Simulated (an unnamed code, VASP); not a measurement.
# Zn7Se3S4 in two plane-wave programs

Aim: how closely do two programs agree when they are given the same cell, functional and k mesh?

Calculated with the unnamed code; plane waves, with VASP 6.6.1 beside it; single point at PBE.

**1. The starting structure**

The cell holds 14 atoms: 7 Zn, 4 S and 3 Se. Cell: a = 3.909 Å, b = 5.522 Å, c = 26.728 Å, α = 90.0°, β = 90.0°, γ = 90.0°. It derives from Zn2SeS. The (1 0 0) slab of Zn2SeS, cut from the database cell (so at first; earlier steps may have moved the atoms). Vacuum lies along c.

**2. The unnamed code: single point, PBE**

The unnamed code runs on its default PAW (the set named soft_2) files.

A single point gives forces, pressure and levels at one fixed geometry, so differences don't come from the geometry; what else differs is listed under the comparison.

File input.yaml:

```yaml
crystal:
  lattice:
    - [3.90928706, 0.0, 0.0]
    - [0.0, 5.52211514, 0.0]
    - [0.0, 0.0, 26.72786118]
  atoms:
    - { symbol: Zn, position: [0.0, 0.23693637, 0.28060607] }
    - { symbol: Zn, position: [0.5, 0.76306363, 0.35373738] }
    - { symbol: Zn, position: [0.0, 0.23693637, 0.42686869] }
    - { symbol: Zn, position: [0.5, 0.773323047, 0.5017238875] }
    - { symbol: Zn, position: [0.0, 0.2492735771, 0.5747720325] }
    - { symbol: Zn, position: [0.5, 0.7796318995, 0.6519652282] }
    - { symbol: Zn, position: [0.0, 0.1857203761, 0.709309905] }
    - { symbol: S, position: [0.5, 0.0, 0.28060607] }
    - { symbol: S, position: [0.5, 0.0, 0.42686869] }
    - { symbol: S, position: [0.5, 0.0075335597, 0.5758846134] }
    - { symbol: S, position: [0.5, 0.9927206295, 0.7275894307] }
    - { symbol: Se, position: [0.0, 0.5, 0.35373738] }
    - { symbol: Se, position: [0.0, 0.5058125932, 0.5002980335] }
    - { symbol: Se, position: [0.0, 0.5122552102, 0.6494549694] }
hamiltonian:
  xc: pbe
  pseudopotentials: { kind: paw }
kpoints:
  mp_grid: { grid: [4, 3, 1] }
scf:
  occupations: { method: gaussian, width: 0.05 }
  n_extra_bands: 7
efield:
  axis: 3
  dipole_correction: true
  ramp_width: 0.04
output:
  forces: true
  eigenvalues: true
```

On the command line:

```
$ dft run input.yaml --threads 4 --pin off --max-ram 9216MiB --backend cpu --events-out ev --progress --plain --runs-dir out
```

Numbers of over 12 decimals in the logs are rounded to 6 here.

Output:

```text
scf.n_extra_bands = 7 over 78 filled bands (N_el = 156.0): the run solves 85 bands
Engine: dft, x86_64-unknown-linux-gnu
Pseudopotentials: kind: paw
Pseudopotential: Zn, paw, valence charge 12, recommended cutoff 420 eV (normal), Zn.paw
Pseudopotential: S, paw, valence charge 6, recommended cutoff 420 eV (normal), S.paw
Pseudopotential: Se, paw, valence charge 16, recommended cutoff 420 eV (normal), Se.paw
Functional definition: PBE
  parameter kappa = 0.804
  parameter beta = 0.066725
  exchange = pbe_x(kappa = kappa, mu = beta*pi^2/3)
  correlation = pbe_c(beta = beta)
Crystal: 14 atoms, lattice volume = 576.989 Å³
Basis set: ecut = 420 eV, 11311 PW (Γ), exchange–correlation on 54×80×360 points (8 copies of the dense FFT grid, shifted against one another)
Bands: 85, of which v1, the nominal top of the filled ones, is band 78 counted from 1 (77 counted from 0)
Symmetry: 2 space group operations
Space group: Pm (ITA 6), of the structure as read, at distance tolerance 8.3e-5 Å
k-points: 6 of 12 (time reversal used)
Non-local potential: Zn, projectors of the file, l = 0: 2, l = 1: 2, l = 2: 3, l = 3: 1
Non-local potential: S, projectors of the file, l = 0: 2, l = 1: 2, l = 2: 2
Non-local potential: Se, projectors of the file, l = 0: 2, l = 1: 2, l = 2: 3, l = 3: 1
PAW form: soft (Blöchl's): semilocal exchange-correlation on the pseudo side does not see the compensation charge
PAW one-centre angular grid: Zn, 590 points (default); XC on 64 Gauss nodes
PAW one-centre angular grid: S, 110 points (default); XC on 64 Gauss nodes
PAW one-centre angular grid: Se, 590 points (default); XC on 64 Gauss nodes
Initial density: superposition of atomic densities (neutral atoms: chi_scale 0, normalization atom), corrected by the library's trained network
Initial wavefunctions: pseudopotential atomic-orbital guess
Functional: x = pbe(κ = 0.804, μ = 0.219515), c = pbe(β = 0.066725)
SCF iter   1: F=—  HF=-43257.823986 eV  |F-HF|=—  |Δ(HF+E_count)|=         —  Δρ=8.52e-4  dr2=3.08e-2  ethr=1.77e-3  p=-0.032 e·Å  D=-1.01e-2 V/Å  ΔV_dip=0.27 eV  dr2_dipole=2.72e-3  V_vac-E_F(+/−)=4.63/4.35 eV  ⟨swp⟩=7.8  Hψ=2321  notcnv=0
efield: sawtooth ramp at fractional position 0.9841 (placed from the atoms, in the widest stretch of the axis that holds none; the zero of the levels goes with the place), width 0.0400; the density the first Hamiltonian is built on has a dipole p = -0.032 e·Å; the dipole correction subtracts the counter field D = -1.01e-2 V/Å, which shifts the + side's vacuum level by +0.27 eV against the − side's; the planar-averaged density in the ramp window peaks in size at 3.6e-6 e/Å³
preconditioner: auto → Resta (q_TF=auto, 2.194 Å⁻¹)  ε∞=4.5  [insulator: Δε(μ)=1.500 eV  Ē_g=9.224 eV  σ=0.050 eV  W_gap=1.00  n_scr=110 (ndim 8)  ℏωp=17.4 eV  f_vac=0.471  D(μ)=0.00/eV (n_scr^D=0)  ε∞_Penn≈4.5  vacuum switching on, ρ_ref=6.2e-3 e/Å³]
SCF iter   2: F=—  HF=-43257.821672 eV  |F-HF|=—  |Δ(HF+E_count)|=   2.31e-3  Δρ=4.00e-4  dr2=2.42e-3  ethr=1.97e-5  p=-0.049 e·Å  D=-1.54e-2 V/Å  ΔV_dip=0.41 eV  dr2_dipole=1.34e-4  V_vac-E_F(+/−)=4.81/4.40 eV  ⟨swp⟩=2.0  Hψ=811  notcnv=0  defer=7
SCF iter   3: F=—  HF=-43257.821907 eV  |F-HF|=—  |Δ(HF+E_count)|=   2.35e-4  Δρ=2.02e-4  dr2=4.19e-4  ethr=1.55e-6  p=-0.054 e·Å  D=-1.70e-2 V/Å  ΔV_dip=0.45 eV  dr2_dipole=1.86e-5  V_vac-E_F(+/−)=4.87/4.41 eV  ⟨swp⟩=2.0  Hψ=844  notcnv=0  defer=7
SCF iter   4: F=—  HF=-43257.822090 eV  |F-HF|=—  |Δ(HF+E_count)|=   1.83e-4  Δρ=1.45e-4  dr2=1.07e-4  ethr=2.69e-7  p=-0.057 e·Å  D=-1.78e-2 V/Å  ΔV_dip=0.48 eV  dr2_dipole=1.92e-6  V_vac-E_F(+/−)=4.89/4.42 eV  ⟨swp⟩=2.0  Hψ=852  notcnv=0  defer=7
SCF iter   5: F=—  HF=-43257.822086 eV  |F-HF|=—  |Δ(HF+E_count)|=   4.12e-6  Δρ=4.35e-5  dr2=1.59e-5  ethr=6.88e-8  p=-0.058 e·Å  D=-1.81e-2 V/Å  ΔV_dip=0.48 eV  dr2_dipole=6.87e-9  V_vac-E_F(+/−)=4.90/4.42 eV  ⟨swp⟩=2.0  Hψ=834  notcnv=0  defer=7
SCF iter   6: F=—  HF=-43257.821950 eV  |F-HF|=—  |Δ(HF+E_count)|=   1.36e-4  Δρ=1.48e-5  dr2=2.01e-6  ethr=1.02e-8  p=-0.058 e·Å  D=-1.82e-2 V/Å  ΔV_dip=0.49 eV  dr2_dipole=1.69e-8  V_vac-E_F(+/−)=4.91/4.42 eV  ⟨swp⟩=2.0  Hψ=850  notcnv=0  defer=8
SCF iter   7: F=—  HF=-43257.821952 eV  |F-HF|=—  |Δ(HF+E_count)|=   1.55e-6  Δρ=6.95e-6  dr2=2.57e-7  ethr=1.29e-9  p=-0.058 e·Å  D=-1.83e-2 V/Å  ΔV_dip=0.49 eV  dr2_dipole=5.41e-9  V_vac-E_F(+/−)=4.91/4.42 eV  ⟨swp⟩=2.0  Hψ=876  notcnv=0  defer=8
SCF iter   8: F=-43257.821952 eV  HF=-43257.821952 eV  |F-HF|=7.73e-8  |Δ(HF+E_count)|=   1.07e-7  Δρ=4.70e-6  dr2=8.82e-8  ethr=6.41e-11  p=-0.058 e·Å  D=-1.83e-2 V/Å  ΔV_dip=0.49 eV  dr2_dipole=1.95e-10  V_vac-E_F(+/−)=4.91/4.42 eV  ⟨swp⟩=11.3  Hψ=2835  notcnv=0
SCF 1 converged in 8 iterations: F = -43257.821952 eV  dr2 = 8.82e-8
  greatest PAW one-centre occupation: 1.000 electrons in one spin orbital (limit 2), on the Se atom at site 13 (counted from 0), in its partial waves of l = 2
SCF converged after 8 iterations
Free energy (F): -43257.821952 eV
Harris-Foulkes:  -43257.821952 eV  (|F-HF|=7.73e-8)
Internal energy: -43257.821952 eV  (E = F + TS)
E sigma→0 (E₀):  -43257.821952 eV
Fermi energy:    1.316465 eV
Dipole field:    D = -0.018266 V/Å  (p = -0.058243 e·Å, saw-weighted, corrected)
Work function:   Φ+ = 4.9098 eV   Φ− = 4.4216 eV
Levels:          The Fermi level and band energies are counted from a zero that moves with the ramp; work functions are not
--- Per-component energies (eV) ---
  E_band       = -2022.725820
  E_kinetic    = 1698.379247
  E_local      = -138644.867259  (includes V_loc(G=0)·N_el)
  E_nonlocal   = 2626.559918
  E_hartree    = 67723.266428
  E_xc         = -1658.770877
  E_vxc        = -1004.346896  (∫ρ·V_xc dr)
  E_paw        = -20932.568835  (= ΣΔE_a)
  E_vpaw       = -2144.712428  (= ΣTr[D̂ρ^β])
  E_aug_tail   = -0.004205  (compensation charges beyond the density's cutoff)
  E_efield     = 0.000532  (sawtooth field / dipole correction)
  E_vefield    = -0.257643  (∫n·V_field dr)
  E_ewald      = 45930.183099
  E_smearing   = -0.000000  (= −TS)
  E_closure    = 0.000000  (closes the sum)
  Σ components = -43257.821952   (vs F -43257.821952, Δ=0.00e0)
--- Forces (eV/Å), atoms counted from 1 ---
  atom   1  Zn     0.00000000    -1.09691899     0.87147438
  atom   2  Zn     0.00000000     0.29990433    -0.11378446
  atom   3  Zn     0.00000000    -0.09557708     0.11734745
  atom   4  Zn     0.00000000    -0.00652759     0.01386845
  atom   5  Zn     0.00000000    -0.01709164     0.00009178
  atom   6  Zn     0.00000000     0.01878156     0.01349363
  atom   7  Zn     0.00000000    -0.00872397     0.00575405
  atom   8  S      0.00000000     0.53840812    -0.73065977
  atom   9  S      0.00000000     0.07363597     0.22269444
  atom  10  S      0.00000000    -0.01610299    -0.01018182
  atom  11  S      0.00000000    -0.00054946     0.00034662
  atom  12  Se     0.00000000     0.35163456    -0.41524799
  atom  13  Se     0.00000000    -0.01198650     0.01079216
  atom  14  Se     0.00000000    -0.02889588     0.01402091
  max |Σ_I F_I| component: 9.83e-6 eV/Å
--- Band table (eV; the first three rows and the last of 6) ---
  k-point 0: bands = [... 74 lower, 0.2172, 0.3711, 0.4479, 0.5449, 2.0880, 2.8303, 3.6344, 3.9846, ... 3 higher]
  k-point 1: bands = [... 74 lower, 0.0332, 0.0342, 0.0543, 0.1684, 2.7860, 3.5187, 3.6372, 3.8217, ... 3 higher]
  k-point 2: bands = [... 74 lower, -0.5473, -0.4434, -0.1924, 0.0873, 2.9650, 3.8665, 4.1464, 4.3835, ... 3 higher]
  k-point 5: bands = [... 74 lower, -0.7976, -0.5641, -0.5037, -0.1458, 2.9388, 3.7730, 4.0242, 4.5414, ... 3 higher]
```

Elapsed: 8.4 s, on 4 threads of Intel Xeon Platinum 8375C at 2.90GHz (Ice Lake), shared host; peak memory 1.4 GiB.

The column dr2 measures how far the density is from self-consistency, as an energy; F and HF (Harris–Foulkes) agree once it is small.

**3. VASP: single point, PBE**

The same cell, functional, mesh and smearing now go to VASP, with its own data sets and cutoff.

Lines of VASP's logs that name or quote its potential files are left out.

File INCAR:

```
SYSTEM = Zn7Se3S4
PREC = Normal
ENCUT = 300
EDIFF = 1E-06
NELM = 120
ISMEAR = 0
SIGMA = 0.05
LREAL = Auto
ALGO = Fast
GGA = PE
NBANDS = 96
LORBIT = 11
LWAVE = .TRUE.
LCHARG = .TRUE.
IDIPOL = 3
LDIPOL = .TRUE.
DIPOL = 0.5 0.5 0.501
LVHAR = .TRUE.
LVACPOTAV = .TRUE.
LELF = .TRUE.
NEDOS = 1500
```

File POSCAR:

```
Zn7Se3S4
1.0
    3.9092870600      0.0000000000      0.0000000000
    0.0000000000      5.5221151400      0.0000000000
    0.0000000000      0.0000000000     26.7278611800
Zn S Se
7 4 3
Direct
    0.0000000000      0.2369363700      0.2806060700
    0.5000000000      0.7630636300      0.3537373800
    0.0000000000      0.2369363700      0.4268686900
    0.5000000000      0.7733230470      0.5017238875
    0.0000000000      0.2492735771      0.5747720325
    0.5000000000      0.7796318995      0.6519652282
    0.0000000000      0.1857203761      0.7093099050
    0.5000000000      0.0000000000      0.2806060700
    0.5000000000      0.0000000000      0.4268686900
    0.5000000000      0.0075335597      0.5758846134
    0.5000000000      0.9927206295      0.7275894307
    0.0000000000      0.5000000000      0.3537373800
    0.0000000000      0.5058125932      0.5002980335
    0.0000000000      0.5122552102      0.6494549694
```

File KPOINTS:

```
Automatic mesh
0
Gamma
4 3 1
0 0 0
```

PAW data sets: Zn, S and Se (PBE family, release 64).

On the command line:

```
$ mpirun -np 2 vasp_std
```

Output:

```text
[banner, memory and clock lines left out]
running    2 mpi-ranks, on    1 nodes
 distrk:  each k-point on    2 cores,    1 groups
 distr:  one band on    1 cores,    2 groups

 POSCAR found type information on POSCAR ZnS Se
 POSCAR found :  3 types and      14 ions
 LDA part: xc-table for (Slater+PW92), standard interpolation
 POSCAR, INCAR and KPOINTS ok, starting setup
 FFT: planning ... GRIDC
 FFT: planning ... GRID_SOFT
 FFT: planning ... GRID
 WAVECAR not read
 entering main loop
       N       E                     dE             d eps       ncg     rms          rms(c)
DAV:   1     0.739066682658E+03    0.73907E+03   -0.40060E+04  1192   0.853E+02
DAV:   2     0.565492709611E+02   -0.68252E+03   -0.64012E+03  1256   0.242E+02
DAV:   3    -0.428194674889E+02   -0.99369E+02   -0.97901E+02  1368   0.100E+02
DAV:   4    -0.469085252677E+02   -0.40891E+01   -0.40744E+01  1304   0.201E+01
DAV:   5    -0.469973604891E+02   -0.88835E-01   -0.88795E-01  1456   0.272E+00    0.158E+01
RMM:   6    -0.439968992394E+02    0.30005E+01   -0.64074E+00  1339   0.893E+00    0.124E+01
RMM:   7    -0.437759204527E+02    0.22098E+00   -0.21785E+00  1382   0.507E+00    0.407E+00
RMM:   8    -0.437740666494E+02    0.18538E-02   -0.29873E-01  1513   0.189E+00    0.146E+00
RMM:   9    -0.437555176940E+02    0.18549E-01   -0.65962E-02  1381   0.908E-01    0.528E-01
RMM:  10    -0.437562896404E+02   -0.77195E-03   -0.15967E-02  1457   0.523E-01    0.263E-01
RMM:  11    -0.437572164211E+02   -0.92678E-03   -0.44286E-03  1503   0.236E-01    0.126E-01
RMM:  12    -0.437575208681E+02   -0.30445E-03   -0.13708E-03  1612   0.111E-01    0.730E-02
RMM:  13    -0.437576001672E+02   -0.79299E-04   -0.17179E-04  1501   0.429E-02    0.383E-02
RMM:  14    -0.437577193778E+02   -0.11921E-03   -0.69015E-05  1470   0.245E-02    0.323E-02
[...]
RMM:  18    -0.437578491308E+02   -0.46189E-05   -0.10552E-06  1132   0.269E-03    0.973E-03
RMM:  19    -0.437578779202E+02   -0.28789E-04   -0.22605E-06  1245   0.288E-03    0.345E-03
RMM:  20    -0.437578867821E+02   -0.88619E-05   -0.48739E-07  1151   0.163E-03    0.235E-03
RMM:  21    -0.437578951434E+02   -0.83613E-05   -0.21597E-07  1103   0.124E-03    0.108E-03
RMM:  22    -0.437579000491E+02   -0.49058E-05   -0.81142E-08   820   0.594E-04    0.117E-03
RMM:  23    -0.437579020076E+02   -0.19585E-05   -0.35579E-08   768   0.581E-04    0.704E-04
RMM:  24    -0.437579032513E+02   -0.12436E-05   -0.31842E-08   830   0.628E-04    0.318E-04
RMM:  25    -0.437579035076E+02   -0.25632E-06   -0.13856E-08   730   0.530E-04
|                                                                             |
|           W    W    AA    RRRRR   N    N  II  N    N   GGGG   !!!           |
|           W    W   A  A   R    R  NN   N  II  NN   N  G    G  !!!           |
|           W    W  A    A  R    R  N N  N  II  N N  N  G       !!!           |
|           W WW W  AAAAAA  RRRRR   N  N N  II  N  N N  G  GGG   !            |
|           WW  WW  A    A  R   R   N   NN  II  N   NN  G    G                |
|           W    W  A    A  R    R  N    N  II  N    N   GGGG   !!!           |
|                                                                             |
|     Did not find any points to average over, which means that no vacuum     |
|     field-free region was found. Please increase the size of  your cell     |
|     in the dimension of the dipole correction to obtain accurate            |
|     workfunction values.                                                    |
|                                                                             |

   1 F= -.43757904E+02 E0= -.43757904E+02  d E =-.480475E-11
 writing wavefunctions
```

[end of part 1 of 2]

[Lines on the potential files, build, host, timing and source positions are cut from VASP's logs without a mark.]

[Logs are printed without paths, hosts, clocks, repeated set-up lines and the standing remarks that a program may print on its own settings, such as how far it seeks lower states.]

[Hosts, paths, dates, database ids (printed as entryN), source tags and the programs' standing remarks are cut or masked in the printed files.]
